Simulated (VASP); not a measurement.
# CuAgOF with PBE: from relaxation to properties, part 6 of 7

Aim: relax CuAgOF, then compute properties on the relaxed cell. The cell is invented: it takes the structure of a Materials Project entry for LiCuOF (space group 123 there), with some of its atoms replaced by other elements, volume scaled by an estimate. It may not be a known or stable phase.

VASP 6.6.1; PBE, no spin polarisation; plane waves and PAW (Ag, Cu, F, O); invented cell.

Still holding for the runs below: This run has no spin polarisation, although Cu can carry a moment. Its electron count is odd, so without a moment it is a metal by construction. Oxides and halides of Cu are often magnetic insulators, and a metal at this level, without U or exact exchange, may be an artefact.

So far. Step 5 (Bands along the symmetry lines (PBE)): There is no gap at this level. Step 6 (Total and projected DOS (PBE)): The finer mesh and the other smearing move the Fermi level by -0.07 eV from the 7×7×5 run, one measure of the sampling error in the zero of the bands above. Of the states within 0.3 eV of the Fermi level, the largest shares in the PAW spheres are Cu d 44 %, O p 20 % and Ag d 20 %. The relaxed cell has a = 3.253, c = 4.677 Å (conventional setting).

## 8. Zone-centre phonons (PBE) (continued)

OUTCAR, selected parts (step 8):

```text
   k-points           NKPTS =    140   k-points in BZ     NKDIM =    140   number of bands    NBANDS=     23

   NELECT =      35.0000    total number of electrons

  Total        0.1050846      0.1050846     -0.0925236      0.0000000      0.0000000      0.0000000
  in kB        3.4026063      3.4026063     -2.9958871      0.0000000      0.0000000      0.0000000
  external PRESSURE =       1.2697752 kB  Pullay stress =       0.0000000 kB

 Eigenvectors and eigenvalues of the dynamical matrix
 ----------------------------------------------------

   1 f  =   10.476279 THz    65.824402 2PiTHz  349.451053 cm-1    43.326389 meV
             X         Y         Z           dx          dy          dz
      1.626308  1.626308  2.338526    -0.000000   -0.000000   -0.251432
      0.000000  0.000000  0.000000     0.000000    0.000000   -0.078583
      0.000000  0.000000  2.338526     0.000000    0.000000   -0.136021
      1.626308  1.626308  0.000000    -0.000000   -0.000000    0.955042

   2 f  =   10.280310 THz    64.593092 2PiTHz  342.914229 cm-1    42.515927 meV
             X         Y         Z           dx          dy          dz
      1.626308  1.626308  2.338526     0.332009    0.223160    0.000000
      0.000000  0.000000  0.000000    -0.030440   -0.020460    0.000000
      0.000000  0.000000  2.338526    -0.759595   -0.510562    0.000000
      1.626308  1.626308  0.000000     0.025812    0.017350    0.000000

   3 f  =   10.280310 THz    64.593092 2PiTHz  342.914229 cm-1    42.515927 meV
             X         Y         Z           dx          dy          dz
      1.626308  1.626308  2.338526    -0.223160    0.332009    0.000000
      0.000000  0.000000  0.000000     0.020460   -0.030440    0.000000
      0.000000  0.000000  2.338526     0.510562   -0.759595    0.000000
      1.626308  1.626308  0.000000    -0.017350    0.025812    0.000000

   4 f  =    5.317410 THz    33.410271 2PiTHz  177.369697 cm-1    21.991030 meV
             X         Y         Z           dx          dy          dz
      1.626308  1.626308  2.338526     0.000000    0.000000   -0.318427
      0.000000  0.000000  0.000000    -0.000000   -0.000000    0.766405
      0.000000  0.000000  2.338526     0.000000    0.000000   -0.549029
      1.626308  1.626308  0.000000    -0.000000   -0.000000   -0.098965

   5 f  =    3.889339 THz    24.437438 2PiTHz  129.734386 cm-1    16.085007 meV
             X         Y         Z           dx          dy          dz
      1.626308  1.626308  2.338526     0.332038    0.188799    0.000000
      0.000000  0.000000  0.000000    -0.105053   -0.059734   -0.000000
      0.000000  0.000000  2.338526     0.122596    0.069709    0.000000
      1.626308  1.626308  0.000000    -0.786997   -0.447491    0.000000

   6 f  =    3.889339 THz    24.437438 2PiTHz  129.734386 cm-1    16.085007 meV
             X         Y         Z           dx          dy          dz
      1.626308  1.626308  2.338526    -0.188799    0.332038   -0.000000
      0.000000  0.000000  0.000000     0.059734   -0.105053   -0.000000
      0.000000  0.000000  2.338526    -0.069709    0.122596   -0.000000
      1.626308  1.626308  0.000000     0.447491   -0.786997   -0.000000

   7 f  =    0.055939 THz     0.351476 2PiTHz    1.865926 cm-1     0.231345 meV
             X         Y         Z           dx          dy          dz
      1.626308  1.626308  2.338526     0.000000   -0.000000   -0.696175
      0.000000  0.000000  0.000000     0.000000   -0.000000   -0.568172
      0.000000  0.000000  2.338526     0.000000   -0.000000   -0.339187
      1.626308  1.626308  0.000000     0.000000   -0.000000   -0.278340

   8 f  =    0.035635 THz     0.223903 2PiTHz    1.188667 cm-1     0.147376 meV
             X         Y         Z           dx          dy          dz
      1.626308  1.626308  2.338526     0.331043   -0.654984    0.000000
      0.000000  0.000000  0.000000     0.240226   -0.475299    0.000000
      0.000000  0.000000  2.338526     0.139462   -0.275933    0.000000
      1.626308  1.626308  0.000000     0.129327   -0.255880    0.000000

   9 f  =    0.035635 THz     0.223903 2PiTHz    1.188667 cm-1     0.147376 meV
             X         Y         Z           dx          dy          dz
      1.626308  1.626308  2.338526     0.654984    0.331043   -0.000000
      0.000000  0.000000  0.000000     0.475299    0.240226   -0.000000
      0.000000  0.000000  2.338526     0.275933    0.139462   -0.000000
      1.626308  1.626308  0.000000     0.255880    0.129327   -0.000000

  10 f/i=    1.215040 THz     7.634322 2PiTHz   40.529373 cm-1     5.025000 meV
             X         Y         Z           dx          dy          dz
      1.626308  1.626308  2.338526    -0.000000    0.000000    0.592221
      0.000000  0.000000  0.000000     0.000000   -0.000000   -0.289185
      0.000000  0.000000  2.338526    -0.000000    0.000000   -0.751677
      1.626308  1.626308  0.000000    -0.000000    0.000000    0.025062

  11 f/i=    1.329596 THz     8.354100 2PiTHz   44.350560 cm-1     5.498766 meV
             X         Y         Z           dx          dy          dz
      1.626308  1.626308  2.338526     0.384511    0.087369    0.000000
      0.000000  0.000000  0.000000    -0.816116   -0.185440   -0.000000
      0.000000  0.000000  2.338526     0.211101    0.047967   -0.000000
      1.626308  1.626308  0.000000     0.304052    0.069087    0.000000

  12 f/i=    1.329596 THz     8.354100 2PiTHz   44.350560 cm-1     5.498766 meV
             X         Y         Z           dx          dy          dz
      1.626308  1.626308  2.338526    -0.087369    0.384511   -0.000000
      0.000000  0.000000  0.000000     0.185440   -0.816116    0.000000
      0.000000  0.000000  2.338526    -0.047967    0.211101    0.000000
      1.626308  1.626308  0.000000    -0.069087    0.304052   -0.000000

 ELASTIC MODULI CONTR FROM IONIC RELAXATION (kBar)
 Direction    XX          YY          ZZ          XY          YZ          ZX
 --------------------------------------------------------------------------------
 XX           0.0000      0.0000      0.0000      0.0000      0.0000      0.0000
 YY           0.0000      0.0000      0.0000      0.0000      0.0000      0.0000
 ZZ           0.0000      0.0000      0.0000      0.0000      0.0000      0.0000
 XY           0.0000      0.0000      0.0000      0.0000      0.0000      0.0000
 YZ           0.0000      0.0000      0.0000      0.0000      0.0000      0.0000
 ZX           0.0000      0.0000      0.0000      0.0000      0.0000      0.0000
 --------------------------------------------------------------------------------

[... 7 parts as in an earlier step ...]

[... 4 further parts left out ...]
```

Energies printed during the response cycles are not total energies of the cell.

This step gave:

```yaml
irreducible_k_points: 140
pressure_of_the_cell: 0.1270 GPa
largest_force_of_the_cell: 0 eV/Å
fermi_energy: 4.577 eV
```

Modes at Γ, with each element's share of the kinetic energy (negative means imaginary):

```
mode  frequency (cm⁻¹)  symmetry  Ag %  Cu %  F %  O %
   1             -44.4        Eu    16    70    5   10
   2             -44.4        Eu    16    70    5   10
   3             -40.5       A2u    35     8   57    0
   4               1.2  acoustic    54    28   10    8
   5               1.2  acoustic    54    28   10    8
   6               1.9  acoustic    48    32   12    8
   7             129.7        Eu    15     1    2   82
   8             129.7        Eu    15     1    2   82
   9             177.4       A2u    10    59   30    1
  10             342.9        Eu    16     0   84    0
  11             342.9        Eu    16     0   84    0
  12             349.5       A2u     6     1    2   91
```

Displacements in mode 1 (-44.4 cm⁻¹), the largest set to 1:
```
Ag1 -0.08  0.36  0.00
Cu2  0.23 -1.00  0.00
F3  -0.11  0.47  0.00
O4  -0.17  0.74  0.00
```

Displacements in mode 11 (342.9 cm⁻¹), the largest set to 1:
```
Ag1  0.18  0.12  0.00
Cu2 -0.02 -0.01  0.00
F3  -1.00 -0.67  0.00
O4   0.04  0.02  0.00
```

The three acoustic modes lie within 1.9 cm⁻¹ of zero, but 3 optical modes are imaginary, so the cell is a saddle point and not a minimum. By the characters of their eigenvectors the optical modes sort into (cm⁻¹) infrared active: Eu 44i, A2u 41i, Eu 130, A2u 177, Eu 343, A2u 349.

## 9. Field gradients at the nuclei (PBE)

Field gradients probe how far the charge around each nucleus departs from cubic symmetry; LASPH keeps the non-spherical terms inside the spheres.

INCAR reads:

```
SYSTEM = CuAgOF
PREC = Accurate
ENCUT = 520
EDIFF = 1E-07
NELM = 100
ISMEAR = 0
SIGMA = 0.05
LREAL = .FALSE.
ALGO = Normal
GGA = PE
NBANDS = 23
LORBIT = 11
LWAVE = .FALSE.
LCHARG = .FALSE.
KPAR = 2
LEFG = .TRUE.
LASPH = .TRUE.
```

POSCAR reads:

```
CuAgOF
1.0
    3.2526161501      0.0000000000      0.0000000000
    0.0000000000      3.2526161501      0.0000000000
    0.0000000000      0.0000000000      4.6770524075
Ag Cu F O
1 1 1 1
Direct
    0.5000000000      0.5000000000      0.5000000000
    0.0000000000      0.0000000000      0.0000000000
    0.0000000000      0.0000000000      0.5000000000
    0.5000000000      0.5000000000      0.0000000000
```

KPOINTS reads:

```
Automatic mesh
0
Gamma
7 7 5
0 0 0
```

The projector-augmented-wave data sets are Ag, Cu, F and O (PBE family, release 64).

Launch:

```
mpirun -np 2 vasp_std
```

The program printed:

```text
[... set-up lines as in an earlier step ...]
 entering main loop
       N       E                     dE             d eps       ncg     rms          rms(c)
DAV:   1     0.318268237754E+03    0.31827E+03   -0.17673E+04  1412   0.193E+03
DAV:   2     0.119278154112E+02   -0.30634E+03   -0.28877E+03  1464   0.431E+02
DAV:   3    -0.179623638596E+02   -0.29890E+02   -0.28710E+02  1721   0.139E+02
DAV:   4    -0.188191438758E+02   -0.85678E+00   -0.85492E+00  1495   0.238E+01
DAV:   5    -0.188388644361E+02   -0.19721E-01   -0.19718E-01  1777   0.356E+00    0.160E+01
DAV:   6    -0.204058418565E+02   -0.15670E+01   -0.37557E+01  1726   0.112E+02    0.140E+01
DAV:   7    -0.152427191566E+02    0.51631E+01   -0.10798E+01  1837   0.986E+01    0.721E+00
DAV:   8    -0.150730826038E+02    0.16964E+00   -0.20830E+00  2111   0.377E+01    0.508E+00
DAV:   9    -0.156557831903E+02   -0.58270E+00   -0.30812E+00  1946   0.404E+01    0.586E+00
DAV:  10    -0.152954932407E+02    0.36029E+00   -0.31773E+00  1739   0.714E+01    0.515E+00
DAV:  11    -0.150935656252E+02    0.20193E+00   -0.91937E-01  1831   0.232E+01    0.200E+00
DAV:  12    -0.150530195746E+02    0.40546E-01   -0.49010E-02  2099   0.392E+00    0.146E+00
DAV:  13    -0.150419935241E+02    0.11026E-01   -0.75466E-03  2059   0.177E+00    0.118E+00
DAV:  14    -0.150379468828E+02    0.40466E-02   -0.13140E-03  2166   0.766E-01    0.105E+00
DAV:  15    -0.150284585757E+02    0.94883E-02   -0.18739E-02  1953   0.317E+00    0.222E-01
DAV:  16    -0.150280292009E+02    0.42937E-03   -0.42994E-03  2235   0.117E+00    0.323E-01
DAV:  17    -0.150278495957E+02    0.17961E-03   -0.60697E-04  1779   0.208E-01    0.224E-01
DAV:  18    -0.150276867730E+02    0.16282E-03   -0.22400E-04  2097   0.200E-01    0.168E-01
DAV:  19    -0.150276573247E+02    0.29448E-04   -0.12902E-05  2091   0.409E-02    0.146E-01
DAV:  20    -0.150275781570E+02    0.79168E-04   -0.55361E-04  1937   0.352E-01    0.522E-02
DAV:  21    -0.150275627780E+02    0.15379E-04   -0.98933E-05  2070   0.121E-01    0.264E-02
DAV:  22    -0.150275594057E+02    0.33723E-05   -0.25873E-05  2051   0.590E-02    0.166E-02
DAV:  23    -0.150275576997E+02    0.17060E-05   -0.58068E-06  2061   0.311E-02    0.404E-03
DAV:  24    -0.150275574744E+02    0.22526E-06   -0.30493E-07  1265   0.584E-03    0.105E-03
DAV:  25    -0.150275574982E+02   -0.23772E-07   -0.14836E-07   806   0.460E-03
ion   1
     0.0000000     0.0000000    -0.0000000    -6.1654834     0.0000000     0.0000000
     0.0000553     0.0000000    -0.0000000    -6.1654834     0.0000000     0.0000000
     0.0000762     0.0000000    -0.0000000    -6.1654833     0.0000000     0.0000000
     0.0001049     0.0000000    -0.0000000    -6.1654832     0.0000000     0.0000000
     0.0001445     0.0000000    -0.0000000    -6.1654830     0.0000000     0.0000000

     0.0000000     0.0000000    -0.0000000   -50.2267195     0.0000000     0.0000000
     0.0000553     0.0000000    -0.0000000   -50.2312838     0.0000000     0.0000000
     0.0000762     0.0000000    -0.0000000   -50.2337931     0.0000000     0.0000000
     0.0001049     0.0000000    -0.0000000   -50.2378348     0.0000000     0.0000000
     0.0001445     0.0000000    -0.0000000   -50.2443191     0.0000000     0.0000000

ion   2
     0.0000000     0.0000000     0.0000000    14.6845931     0.0000000     0.0000000
     0.0000464     0.0000000     0.0000000    14.6845929     0.0000000     0.0000000
     0.0000639     0.0000000     0.0000000    14.6845928     0.0000000     0.0000000
     0.0000880     0.0000000     0.0000000    14.6845925     0.0000000     0.0000000
     0.0001211     0.0000000     0.0000000    14.6845919     0.0000000     0.0000000

     0.0000000    -0.0000000    -0.0000000    69.6258547    -0.0000000     0.0000000
     0.0000464    -0.0000000    -0.0000000    69.6267182    -0.0000000     0.0000000
     0.0000639    -0.0000000    -0.0000000    69.6272509    -0.0000000     0.0000000
     0.0000880    -0.0000000    -0.0000000    69.6281438    -0.0000000     0.0000000
     0.0001211    -0.0000000    -0.0000000    69.6296329    -0.0000000     0.0000000

ion   3
     0.0000000    -0.0000000     0.0000000     2.0800045     0.0000000     0.0000000
     0.0000310    -0.0000000     0.0000000     2.0800044     0.0000000     0.0000000
     0.0000427    -0.0000000     0.0000000     2.0800044     0.0000000     0.0000000
     0.0000588    -0.0000000     0.0000000     2.0800044     0.0000000     0.0000000
     0.0000810    -0.0000000     0.0000000     2.0800043     0.0000000     0.0000000

     0.0000000    -0.0000000     0.0000000     8.2632319     0.0000000     0.0000000
     0.0000310    -0.0000000     0.0000000     8.2632287     0.0000000     0.0000000
     0.0000427    -0.0000000     0.0000000     8.2632266     0.0000000     0.0000000
     0.0000588    -0.0000000     0.0000000     8.2632230     0.0000000     0.0000000
     0.0000810    -0.0000000     0.0000000     8.2632171     0.0000000     0.0000000

ion   4
     0.0000000    -0.0000000    -0.0000000    -3.0740041     0.0000000     0.0000000
     0.0000293    -0.0000000    -0.0000000    -3.0740041     0.0000000     0.0000000
     0.0000403    -0.0000000    -0.0000000    -3.0740041     0.0000000     0.0000000
     0.0000555    -0.0000000    -0.0000000    -3.0740040     0.0000000     0.0000000
     0.0000765    -0.0000000    -0.0000000    -3.0740040     0.0000000     0.0000000

     0.0000000    -0.0000000    -0.0000000    -8.6180720     0.0000000     0.0000000
     0.0000293    -0.0000000    -0.0000000    -8.6180699     0.0000000     0.0000000
     0.0000403    -0.0000000    -0.0000000    -8.6180685     0.0000000     0.0000000
     0.0000555    -0.0000000    -0.0000000    -8.6180662     0.0000000     0.0000000
     0.0000765    -0.0000000    -0.0000000    -8.6180621     0.0000000     0.0000000

   1 F= -.15027557E+02 E0= -.15024420E+02  d E =-.627424E-02
```

Elapsed: 24 s, on 2 MPI ranks of Intel Xeon Platinum 8259CL at 2.50GHz (Skylake/Cascade Lake), shared host; peak memory 0.34 GiB.

Parts of OUTCAR (step 9):

```text
   NELECT =      35.0000    total number of electrons

 E-fermi :   4.6225

 k-point     1 :       0.0000    0.0000    0.0000
  band No.  band energies     occupation
    ...
     15       3.2923      2.00000
     16       3.4712      2.00000
     17       3.5655      2.00000
     18       3.5655      2.00000
     19       4.3661      2.00000
     20       9.5647      0.00000
     21      12.4157      0.00000
     22      16.8002      0.00000
     23      18.1863      0.00000

  Total        0.0450466      0.0450466     -0.0301500      0.0000000      0.0000000      0.0000000
  in kB        1.4585963      1.4585963     -0.9762488      0.0000000      0.0000000      0.0000000
  external PRESSURE =       0.6469813 kB  Pullay stress =       0.0000000 kB

  FREE ENERGIE OF THE ION-ELECTRON SYSTEM (eV)
  ---------------------------------------------------
  free  energy   TOTEN  =       -15.0275574982 eV

  energy  without entropy=      -15.0212832535  energy(sigma->0) =      -15.02442038

 Electric field gradients after diagonalization (V/A^2)
 (convention: |V_zz| > |V_xx| > |V_yy|)
----------------------------------------------------------------------
 ion       V_xx      V_yy      V_zz     asymmetry (V_yy - V_xx)/ V_zz
----------------------------------------------------------------------
   1     -31.238   -31.238    62.475       0.000
   2      43.515    43.515   -87.029       0.000
   3       5.565     5.565   -11.130       0.000
   4      -5.579    -5.579    11.158       0.000
----------------------------------------------------------------------

[... 9 parts as in an earlier step ...]

[... 9 further parts left out ...]
```

Numbers from this step:

```
SCF cycles           : 25
irreducible k-points : 30
free energy (TOTEN)  : -15.03 eV
Fermi energy         : 4.622 eV
pressure             : 0.06470 GPa
```

Electric field gradients, by row:

| atom | Vxx (V/Å²) | Vyy (V/Å²) | Vzz (V/Å²) | asymmetry |
| --- | --- | --- | --- | --- |
| Ag1 | -31.24 | -31.24 | 62.48 | 0 |
| Cu2 | 43.52 | 43.52 | -87.03 | 0 |
| F3 | 5.565 | 5.565 | -11.13 | 0 |
| O4 | -5.579 | -5.579 | 11.16 | 0 |

The largest gradient, -87.03 V/Å², sits on Cu2; times the quadrupole moment of a nucleus that has one, it gives the coupling that NMR and NQR see.

(Continued in part 7 of 7.)

[Lines on the potential files, build, host, timing and source positions are cut from VASP's logs without a mark.]

[Logs are printed without paths, hosts, clocks, repeated set-up lines and the standing remarks that a program may print on its own settings, such as how far it seeks lower states.]

[Hosts, paths, dates, database ids (printed as entryN), source tags and the programs' standing remarks are cut or masked in the printed files.]

[A measured line is paired with the nearest computed mode of its activity, which favours agreement.]

[In band tables of VASP the shares of atoms and orbitals are scaled to a sum of 1 inside the atoms' spheres.]
